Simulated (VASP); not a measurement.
# Si31Ge (a cell with a defect) in VASP: a series of runs

Si31Ge (a cell with a defect) is run at these levels: HSE06; tasks: electric field gradients.

Everything below comes from runs of VASP 6.6.1. Logs are shortened: lines on timing, memory, paths and dates and some standing lists are left out, and cuts for length are marked.

## (1) The cell of the first run

The cell holds a defect, 32 atoms: a = 9.474 Å, b = 9.474 Å, c = 9.474 Å, α = 109.47°, β = 109.47°, γ = 109.47°.

## (2) Electric field gradients, HSE06, collinear spin

POSCAR reads:

```
Si31Ge
1.0
   -5.4697269702      5.4697269702      5.4697269702
    5.4697269702     -5.4697269702      5.4697269702
    5.4697269702      5.4697269702     -5.4697269702
Si Ge
31 1
Direct
    0.0003682164      0.0023713521      0.2512880875
    0.0004467556      0.2526301056      0.0012837953
    0.0010374588      0.5027142641      0.7516098568
    0.0009092961      0.7526558325      0.5015212121
    0.2503009924      0.0023861374      0.0011803223
    0.2504372189      0.2523683257      0.7515748565
    0.2449159322      0.5025040022      0.5014773474
    0.2504122302      0.7525791792      0.2512374275
    0.5007738369      0.0028898640      0.7519192569
    0.5006467414      0.2467070292      0.5014372042
    0.5006768951      0.5024861439      0.2453087977
    0.5006978183      0.7529572036      0.0017087030
    0.7508612171      0.0028092307      0.5015863319
    0.7509568402      0.2525101584      0.2514158812
    0.7508114251      0.5027719047      0.0018024393
    0.7573896611      0.7591627987      0.7581603717
    0.0006801292      0.0026273179      0.5014758037
   -0.0001077785      0.2524070299      0.2512479808
    0.0006772409      0.5028429699      0.0014823790
    0.0017328728      0.7533730821      0.7522977427
    0.2502770973      0.0016597132      0.2511219097
    0.2503398734      0.2523755815      0.0005873368
    0.2500438361      0.5025774410      0.7517452246
    0.2500197450      0.7528573803      0.5015772724
    0.5006720821      0.0028329754      0.0016236474
    0.5006665144      0.2520028861      0.7519084024
    0.5006685812      0.7528897248      0.2507441531
    0.7515138417      0.0036223440      0.7524302382
    0.7511403056      0.2519843932      0.5015186019
    0.7510414657      0.5025499304      0.2508090553
    0.7514715439      0.7535054493      0.0025156357
    0.5012226977      0.5030397422      0.5017836332
```

INCAR.step1 reads:

```
PREC     = Accurate       # precision mode
ENCUT    = 410            # plane-wave cutoff, eV
ISMEAR   = -1             # smearing method
SIGMA    = 0.01           # smearing width, eV
LREAL    = F              # projectors in reciprocal space
LASPH    = T              # aspherical terms in the spheres
NELM     = 200            # most SCF steps
ALGO     = Normal         # electronic algorithm
ISIF     = 2              # what is computed and relaxed
LWAVE    = T              # write WAVECAR
LCHARG   = F              # write CHGCAR
ISPIN    = 2              # spin polarisation
MAGMOM   = 0.01 0.01 0.01 0.01 0.01 0.01 0.02 0.01 0.01 0.02 0.02 0.01 0.01 0.01 0.01 0.02 0.01 0 0.01 0 0 0 0 0 0.01 0 0 0 0 0 0 0.06 # initial moments
LORBIT   = 11             # projections on sites
NUPDOWN  = 1.0            # fixed moment
GGA      = PE             # functional
EDIFF    = 1E-5           # SCF threshold, eV
NELECT   = 139.0        
NBANDS   = 95             # bands
GGA_COMPAT= F
```

INCAR.step2 reads:

```
PREC     = Accurate       # precision mode
ENCUT    = 410            # plane-wave cutoff, eV
EDIFF    = 1E-8           # SCF threshold, eV
ISMEAR   = -1             # smearing method
SIGMA    = 0.01           # smearing width, eV
LREAL    = F              # projectors in reciprocal space
LASPH    = T              # aspherical terms in the spheres
NELM     = 200            # most SCF steps
ALGO     = Normal         # electronic algorithm
ISIF     = 2              # what is computed and relaxed
LWAVE    = F              # write WAVECAR
LCHARG   = F              # write CHGCAR
ISPIN    = 2              # spin polarisation
MAGMOM   = 0.01 0.01 0.01 0.01 0.01 0.01 0.02 0.01 0.01 0.02 0.02 0.01 0.01 0.01 0.01 0.02 0.01 0 0.01 0 0 0 0 0 0.01 0 0 0 0 0 0 0.06 # initial moments
LORBIT   = 11             # projections on sites
NUPDOWN  = 1.0            # fixed moment
GGA      = PE             # functional
LHFCALC  = T              # exact exchange
HFSCREEN = 0.2079         # screening, 1/A
PRECFOCK = Fast         
LEFG     = T            
ISTART   = 1            
NELECT   = 139.0        
NBANDS   = 95             # bands
GGA_COMPAT= F
```

KPOINTS reads:

```
Automatic mesh
0
Gamma
  1 1 1
  0.25 0.25 0.25
```

Potentials or basis: VASP PAW PBE potentials, release 64 (Si, Ge_d).

On the command line:

```sh
> cat potpaw_PBE.64/Si/POTCAR potpaw_PBE.64/Ge_d/POTCAR > POTCAR
> cp INCAR.step1 INCAR
> mpirun -np 1 vasp_std > vasp.out
> cp INCAR.step2 INCAR
> mpirun -np 1 vasp_std > vasp.out
```

OUTCAR:

```text
PREC = Accurate
   ENCUT = 410
   EDIFF = 1E-8
   ISMEAR = -1
   LREAL = F
   LASPH = T
   NELM = 200
   ISIF = 2
   ISPIN = 2
   LORBIT = 11
   NUPDOWN = 1.0
   GGA = PE
   LHFCALC = T
   HFSCREEN = 0.2079
   PRECFOCK = Fast
   ISTART = 1
   NELECT = 139.0

 ion  position               nearest neighbor table
   1  0.000  0.002  0.251-  31 2.36  17 2.37  21 2.37  18 2.37
   2  0.000  0.253  0.001-  28 2.36  19 2.37  22 2.37  18 2.37
   3  0.001  0.503  0.752-  23 2.36  19 2.37  20 2.37  29 2.37
   4  0.001  0.753  0.502-  24 2.36  17 2.37  30 2.37  20 2.37
   5  0.250  0.002  0.001-  20 2.36  25 2.37  22 2.37  21 2.37
   6  0.250  0.252  0.752-  22 2.36  17 2.37  26 2.37  23 2.37
[... 24 lines left out ...]
  31  0.751  0.754  0.003-  16 2.35   1 2.36  15 2.37  12 2.37
  32  0.501  0.503  0.502-  10 2.43   7 2.43  11 2.43  16 2.43

  LATTYP: Found a body centered cubic cell.
 ALAT       =    10.9394539404

  Lattice vectors:

 A1 = (  -5.4697269702,   5.4697269702,   5.4697269702)
 A2 = (   5.4697269702,  -5.4697269702,   5.4697269702)
 A3 = (   5.4697269702,   5.4697269702,  -5.4697269702)

Analysis of symmetry for initial positions (statically):
=====================================================================
 Subroutine PRICEL returns:
 Original cell was already a primitive cell.

 Routine SETGRP: Setting up the symmetry group for a
 body centered cubic supercell.

 Subroutine GETGRP returns: Found  1 space group operations
 (whereof  1 operations were pure point group operations)
 out of a pool of 48 trial point group operations.

The static configuration has the point symmetry C_1 .

Analysis of symmetry for dynamics (positions and initial velocities):
=====================================================================
 Subroutine PRICEL returns:
 Original cell was already a primitive cell.

 Routine SETGRP: Setting up the symmetry group for a
 body centered cubic supercell.

 Subroutine GETGRP returns: Found  1 space group operations
 (whereof  1 operations were pure point group operations)
 out of a pool of 48 trial point group operations.

The dynamic configuration has the point symmetry C_1 .

Analysis of structural, dynamic, and magnetic symmetry:
=====================================================================
 Subroutine PRICEL returns:
 Original cell was already a primitive cell.

 Routine SETGRP: Setting up the symmetry group for a
 body centered cubic supercell.

 Subroutine GETGRP returns: Found  1 space group operations
 (whereof  1 operations were pure point group operations)
 out of a pool of 48 trial point group operations.

The overall configuration has the point symmetry C_1 .

 Subroutine INISYM returns: Found  1 space group operations
 (whereof  1 operations are pure point group operations),
 and found     1 'primitive' translations

----------------------------------------------------------------------------------------

                                     Primitive cell

  volume of cell :     654.5713

  direct lattice vectors                    reciprocal lattice vectors
    -5.469726970  5.469726970  5.469726970     0.000000000  0.091412241  0.091412241
[... 175 lines left out ...]

  energy without entropy =     -190.41661586  energy(sigma->0) =     -190.41661588

 E-fermi :   4.8361     XC(G=0):  -7.8269

 val. band max:        7.0214900360   @ k =   0.2500   0.2500   0.2500
 cond. band min:       7.3499225923   @ k =   0.2500   0.2500   0.2500
 fundamental gap:      0.3284325564
 Fermi energy:         7.1805333719

 spin component 1

 k-point     1 :       0.2500    0.2500    0.2500
  band No.  band energies     occupation
      1     -21.5828      1.00000
      2     -21.5825      1.00000
      3     -21.5824      1.00000
      4     -21.5582      1.00000
      5     -21.5582      1.00000
      6      -7.0726      1.00000
[... 73 lines left out ...]
     80       7.4858      0.00000
     81       7.4863      0.00000
 Fermi energy:         4.8360991437

 spin component 2

 k-point     1 :       0.2500    0.2500    0.2500
  band No.  band energies     occupation
      1     -21.5611      1.00000
      2     -21.5609      1.00000
      3     -21.5606      1.00000
      4     -21.5363      1.00000
      5     -21.5362      1.00000
      6      -7.0272      1.00000
[... 73 lines left out ...]
     80       7.5607      0.00000
     81       7.5612      0.00000
 [bands above 81 left out]

------------------------ aborting loop because EDIFF is reached ----------------------------------------

  FORCE on cell =-STRESS in cart. coord.  units (eV):
  Direction    XX          YY          ZZ          XY          YZ          ZX
  --------------------------------------------------------------------------------------
  -------------------------------------------------------------------------------------
  Total        4.0840371      4.0917562      4.0832007      0.1126042      0.0795068     -0.0031979
  in kB        9.9963930     10.0152869      9.9943459      0.2756183      0.1946067     -0.0078273
  external PRESSURE =      10.0020086 kB  Pullay stress =       0.0000000 kB

 VOLUME and BASIS-vectors are now :
 -----------------------------------------------------------------------------
  energy-cutoff  :      410.00
  volume of cell :      654.57
      direct lattice vectors                 reciprocal lattice vectors
    -5.469726970  5.469726970  5.469726970     0.000000000  0.091412241  0.091412241
     5.469726970 -5.469726970  5.469726970     0.091412241  0.000000000  0.091412241
     5.469726970  5.469726970 -5.469726970     0.091412241  0.091412241  0.000000000

 POSITION                                       TOTAL-FORCE (eV/Angst)
 -----------------------------------------------------------------------------------
      1.38543      1.36352     -1.35949         0.001922      0.005813      0.004043
      1.38640     -1.37235      1.37724        -0.001144      0.006863     -0.000044
      6.85514      1.36707     -1.35572         0.006935     -0.001850     -0.010319
      6.85503     -1.36866      1.37861         0.011204     -0.007879     -0.003376
     -1.34957      1.36248      1.37567         0.000540      0.007511      0.002671
      4.12147      4.10035     -1.36070        -0.005328     -0.007693     -0.003983
[... 24 lines left out ...]
      0.02488      0.00263      8.21805        -0.005493     -0.005876      0.003383
      2.75456      2.73468      2.74842        -0.001018     -0.002324     -0.002361
 -----------------------------------------------------------------------------------
    total drift:                               -0.000216     -0.000098     -0.000346

  FREE ENERGIE OF THE ION-ELECTRON SYSTEM (eV)
  ---------------------------------------------------
  free  energy   TOTEN  =      -190.4166159065 eV

  energy  without entropy=     -190.4166158628  energy(sigma->0) =     -190.41661588

 Electric field gradients (V/A^2)
---------------------------------------------------------------------
 ion       V_xx      V_yy      V_zz      V_xy      V_xz      V_yz
---------------------------------------------------------------------
   1       0.150     0.112    -0.262    -1.511    -0.527    -0.495
   2       0.118    -0.227     0.110    -0.337    -1.543    -0.353
   3       0.088    -0.104     0.015     0.396     1.559    -0.262
   4       0.085     0.016    -0.101     1.534     0.240    -0.218
   5      -0.243     0.113     0.130    -0.496    -0.568    -1.457
   6       0.071     0.112    -0.183    -1.599     0.448     0.431
[... 24 lines left out ...]
  31       0.000     0.015    -0.015    -2.717     0.826     0.793
  32      -0.017     0.038    -0.021    -0.317    -0.256    -0.130
---------------------------------------------------------------------

 Electric field gradients after diagonalization (V/A^2)
 (convention: |V_zz| > |V_xx| > |V_yy|)
----------------------------------------------------------------------
 ion       V_xx      V_yy      V_zz     asymmetry (V_yy - V_xx)/ V_zz
----------------------------------------------------------------------
   1       1.642     0.093    -1.735       0.893
   2      -1.602    -0.055     1.656       0.934
   3       1.617     0.030    -1.648       0.963
   4      -1.556    -0.029     1.585       0.964
   5       1.580     0.139    -1.719       0.838
   6       1.691     0.063    -1.753       0.929
[... 24 lines left out ...]
  31       2.725     0.405    -3.130       0.741
  32       0.352     0.126    -0.478       0.473
----------------------------------------------------------------------

           NMR quadrupolar parameters

 Cq : quadrupolar parameter    Cq=e*Q*V_zz/h
 eta: asymmetry parameters     (V_yy - V_xx)/ V_zz
 Q  : nuclear electric quadrupole moment in mb (millibarn)
----------------------------------------------------------------------
 ion       Cq(MHz)       eta       Q (mb)
----------------------------------------------------------------------
   1      -0.004       0.893       1.000
   2       0.004       0.934       1.000
   3      -0.004       0.963       1.000
   4       0.004       0.964       1.000
   5      -0.004       0.838       1.000
   6      -0.004       0.929       1.000
[... 24 lines left out ...]
  31      -0.008       0.741       1.000
  32      -0.001       0.473       1.000
----------------------------------------------------------------------

 total charge

# of ion       s       p       d       tot
------------------------------------------
    1        0.751   0.966   0.000   1.717
    2        0.751   0.966   0.000   1.717
    3        0.751   0.966   0.000   1.717
    4        0.751   0.966   0.000   1.717
    5        0.751   0.966   0.000   1.717
    6        0.751   0.966   0.000   1.717
[... 24 lines left out ...]
   31        0.748   0.968   0.000   1.716
   32        1.145   1.336  10.025  12.507
--------------------------------------------------
tot         24.390  31.291  10.025  65.706

 magnetization (x)

# of ion       s       p       d       tot
------------------------------------------
    1        0.003   0.001   0.000   0.004
    2        0.003   0.001   0.000   0.004
    3        0.003   0.001   0.000   0.004
    4        0.003   0.001   0.000   0.004
    5        0.003   0.001   0.000   0.004
    6        0.003   0.001   0.000   0.003
[... 24 lines left out ...]
   31       -0.001  -0.001   0.000  -0.001
   32        0.069  -0.006   0.000   0.064
--------------------------------------------------
tot          0.114   0.073   0.000   0.187
```

Wall time 35 min (1 thread of Intel Xeon Platinum 8375C at 2.90GHz (Ice Lake), shared host); peak memory 0.93 GiB.

What came out:

* Free energy: -190.4166 eV
* Largest force: 0.037 eV/Å
* Net moment: 1.00 μB per cell
* Site moments: Si +0.00, +0.01, +0.02, -0.00 (each value once); Ge +0.06 μB
* Largest electric field gradient by atom: Si -1.7, +1.7, -1.6, +1.6, -1.8, +2.3, +1.8, +2.1, +2.6, -5.1, -2.8, -3.1, -2.6, -2.9, -3.0, -2.7, -3.2 (each value once); Ge -0.5 V/Å²
* Valence electrons inside the program's atomic spheres: Si 1.72, 1.71 (each value once); Ge 12.51

Forces on the atoms (eV/Å):
```
Si   0.002  0.006  0.004
Si  -0.001  0.007  0.000
Si   0.007 -0.002 -0.010
Si   0.011 -0.008 -0.003
Si   0.001  0.008  0.003
Si  -0.005 -0.008 -0.004
Si  -0.027  0.015  0.011
Si  -0.005 -0.003 -0.007
Si  -0.008  0.002 -0.005
Si   0.019 -0.027  0.017
Si   0.012  0.015 -0.026
Si  -0.012  0.001  0.001
Si  -0.008  0.009 -0.001
Si  -0.006 -0.011 -0.010
Si  -0.006 -0.002  0.004
Si  -0.010 -0.010 -0.013
Si   0.008  0.005  0.002
Si   0.002  0.004  0.002
Si   0.004  0.005  0.004
Si   0.009 -0.005  0.001
Si   0.007 -0.002  0.006
Si   0.005  0.005  0.004
Si  -0.003  0.006  0.001
Si  -0.005 -0.001  0.012
Si   0.009  0.006  0.006
Si   0.004 -0.007  0.006
Si   0.004  0.002 -0.007
Si  -0.005  0.004 -0.001
Si   0.003 -0.005  0.005
Si   0.000 -0.002 -0.003
Si  -0.005 -0.006  0.003
Ge  -0.001 -0.002 -0.002
```

Electric field gradients, principal values (V/Å²):
| atom | least | middle | greatest (by size) |
| --- | --- | --- | --- |
| 1 Si | 0.093 | 1.642 | -1.735 |
| 2 Si | -0.055 | -1.602 | 1.656 |
| 3 Si | 0.030 | 1.617 | -1.648 |
| 4 Si | -0.029 | -1.556 | 1.585 |
| 5 Si | 0.139 | 1.580 | -1.719 |
| 6 Si | 0.063 | 1.691 | -1.753 |
| 7 Si | -0.966 | -1.337 | 2.303 |
| 8 Si | -0.010 | -1.701 | 1.711 |
| 9 Si | -0.059 | -1.723 | 1.782 |
| 10 Si | -0.910 | -1.194 | 2.105 |
| 11 Si | -0.967 | -1.382 | 2.349 |
| 12 Si | -0.103 | -1.645 | 1.748 |
| 13 Si | -0.006 | -1.654 | 1.660 |
| 14 Si | 0.124 | 1.610 | -1.735 |
| 15 Si | 0.004 | 1.643 | -1.647 |
| 16 Si | -1.164 | -1.485 | 2.649 |
| 17 Si | 2.445 | 2.672 | -5.117 |
| 18 Si | 0.483 | 2.270 | -2.752 |
| 19 Si | 2.550 | 2.561 | -5.110 |
| 20 Si | 0.418 | 2.645 | -3.064 |
| 21 Si | 0.489 | 2.127 | -2.616 |
| 22 Si | 0.474 | 2.288 | -2.762 |
| 23 Si | 0.496 | 2.405 | -2.902 |
| 24 Si | 0.471 | 2.555 | -3.026 |
| 25 Si | 2.543 | 2.574 | -5.117 |
| 26 Si | 0.531 | 2.211 | -2.742 |
| 27 Si | 0.486 | 2.486 | -2.972 |
| 28 Si | 0.460 | 2.759 | -3.219 |
| 29 Si | 0.519 | 2.237 | -2.755 |
| 30 Si | 0.490 | 2.357 | -2.847 |
| 31 Si | 0.405 | 2.725 | -3.130 |
| 32 Ge | 0.126 | 0.352 | -0.478 |

Caveat: the k points lie up to 0.81 Å⁻¹ apart; the cell carries a net charge on a neutralising background, which shifts energy and pressure; the cell is charged against a uniform background, so pressure and absolute levels hang on convention; without QUAD_EFG the Cq values of the log hold for a quadrupole moment of 1 mb, not for the nuclei; the PAW data sets were made with another functional, which shifts forces and pressure a little; the total moment is fixed, so each spin has its own Fermi level.

(Part 1 of 2 ends here.)
